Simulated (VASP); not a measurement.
Set up this calculation in VASP 6.6.1, as the native input.

```yaml
Task: single point
Functional: r2SCAN
Potentials_or_basis: VASP PAW PBE potentials, release 64 (Y_sv, Si, Rh_pv)
Cutoff: 520 eV
k_mesh: 6 × 6 × 6
Occupations: gaussian, width 0.1 eV
Spin: no spin polarisation
Dipole_correction: no
Further_INCAR_settings: ALGO = Normal; EDIFF = 1e-06; NBANDS = 32
```

Crystal: YSi2Rh2.

```
CELL_PARAMETERS angstrom
-2.01550 2.01550 4.96000
2.01550 -2.01550 4.96000
2.01550 2.01550 -4.96000
ATOMIC_POSITIONS crystal
Y 0.00000 0.00000 0.00000
Si 0.37500 0.37500 0.00000
Si 0.62500 0.62500 0.00000
Rh 0.75000 0.25000 0.50000
Rh 0.25000 0.75000 0.50000
```

One way to write it, as run:

POSCAR

```
YSi2Rh2
1.0
   -2.0155000000      2.0155000000      4.9600000000
    2.0155000000     -2.0155000000      4.9600000000
    2.0155000000      2.0155000000     -4.9600000000
Y Si Rh
1 2 2
Direct
    0.0000000000      0.0000000000      0.0000000000
    0.3750000000      0.3750000000      0.0000000000
    0.6250000000      0.6250000000      0.0000000000
    0.7500000000      0.2500000000      0.5000000000
    0.2500000000      0.7500000000      0.5000000000
```

INCAR.step1

```
PREC = Accurate
ENCUT = 520
ISMEAR = 0
SIGMA = 0.1
LREAL = False
LASPH = True
NELM = 60
NBANDS = 32
GGA = PE
ALGO = Normal
EDIFF = 1E-4
LWAVE = True
LCHARG = False
```

INCAR.step2

```
PREC = Accurate
ENCUT = 520
EDIFF = 1E-6
ISMEAR = 0
SIGMA = 0.1
LREAL = False
LASPH = True
NELM = 60
ALGO = Normal
ISIF = 2
LWAVE = False
LCHARG = True
METAGGA = R2SCAN
LMIXTAU = True
LELF = True
LVHAR = True
NBANDS = 32
ISTART = 1
```

KPOINTS

```
regular mesh
0
Gamma
  6 6 6
```

Potentials or basis: VASP PAW PBE potentials, release 64 (Y_sv, Si, Rh_pv).

Command:

```sh
$ cat potpaw_PBE.64/Y_sv/POTCAR potpaw_PBE.64/Si/POTCAR potpaw_PBE.64/Rh_pv/POTCAR > POTCAR
$ cp INCAR.step1 INCAR
$ mpirun -np 1 vasp_std > vasp.out
$ cp INCAR.step2 INCAR
$ mpirun -np 1 vasp_std > vasp.out
```

Results of the run:

| Quantity | Value |
| --- | --- |
| Pressure | 2.5 GPa |
| Largest force | 0.497 eV/Å |
| Band gap on the k mesh | zero (an odd number of electrons rules out a gap without spin polarisation) |

Caveat: the PAW data sets were made with another functional, which shifts forces and pressure a little.

Wall time 43 min on 1 thread of AMD EPYC 7571 (shared host), peak memory 0.4 GiB.
